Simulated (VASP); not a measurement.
## CuSe2O5: energy above the lowest point against volume scale, fitted and tested on a withheld row

System: CuSe2O5, 2 Cu, 4 Se and 10 O in the cell, space group C2/c. From the study “A VASP study of CuSe2O5 (PBEsol): structure first, properties next”.

Method: PBEsol, no spin polarisation; plane waves and PAW (Cu, Se, O) (VASP 6.6.1). Settings shared by all rows: PAW datasets (Cu, Se, O), PAW release PBE 64, 5×5×3 k-mesh, ENCUT 520 eV, ISMEAR 0, SIGMA 0.05 eV. Semilocal functionals usually underestimate gaps. Spin-orbit coupling is left out; it would split some degenerate bands. A metal found without U or exact exchange in such a compound may be an artefact of the functional and of the small cell. Magnetism was not tested. No search among competing phases was made, and a listed structure need not be the one stable at ambient conditions. All values are for a static lattice at zero temperature.

Computed values, one withheld:

| volume scale | energy above the lowest point (meV/atom) |
| --- | --- |
| 0.94 | 24.45 |
| 0.96 | 10.81 |
| 0.98 | 2.85 |
| 1 | 0.00 |
| 1.02 | 1.71 |
| 1.04 | 7.50 |
| 1.06 | ? |

What energy above the lowest point should the row at volume scale = 1.06 hold? Fit a suitable law to the other rows.

**Law.** Energy against volume follows the Birch–Murnaghan form, which is a polynomial in the Eulerian strain: third order, a cubic in t = (V/1)^(−2/3) − 1. In symbols, E = c0 + c1 t + c2 t² + c3 t³, with energy above the lowest point in meV/atom.

**Fit.** Least squares on 6 rows gives c0 = -8.4457e-5, c1 = 36.7276, c2 = 12772.4 and c3 = 3386.49.

| volume scale | t | computed | fit | computed − fit |
| --- | --- | --- | --- | --- |
| 0.94 | 0.042113 | 24.45 | 24.451 | -0.001 |
| 0.96 | 0.027588 | 10.81 | 10.806 | 0.004 |
| 0.98 | 0.01356 | 2.85 | 2.855 | -0.005 |
| 1 | 0 | 0.00 | 0.000 | 0.000 |
| 1.02 | -0.013115 | 1.71 | 1.707 | 0.003 |
| 1.04 | -0.025808 | 7.50 | 7.501 | -0.001 |

The slope vanishes at t = -0.001439, so the minimum lies at V = 1 × (1 + t)^(−3/2) = 1.002.

Shape and fractional positions are held, so this modulus can lie above that of a cell free to relax.

**Prediction.** At volume scale = 1.06, t = -0.038101, so the law predicts 16.955 meV/atom. The computed value is 16.96 meV/atom, within one unit of its last digit of the prediction. The row lies beyond the fitted rows, so this is an extrapolation. The miss is of the size of the rounding of the printed values.

Measured cost of this study's runs, whether or not they are used above (VASP, SCF, PBEsol, CuSe2O5, 16 atoms, k-mesh 5×5×3, cutoff 520 eV): 7 runs, 64 s to 1.9 min each, on 8 MPI ranks of AMD EPYC 7R43 (Zen 3), shared host.

[Hosts, paths, dates, database ids (printed as entryN), source tags and the programs' standing remarks are cut or masked in the printed files.]

[A measured line is paired with the nearest computed mode of its activity, which favours agreement.]

[In band tables of VASP the shares of atoms and orbitals are scaled to a sum of 1 inside the atoms' spheres.]
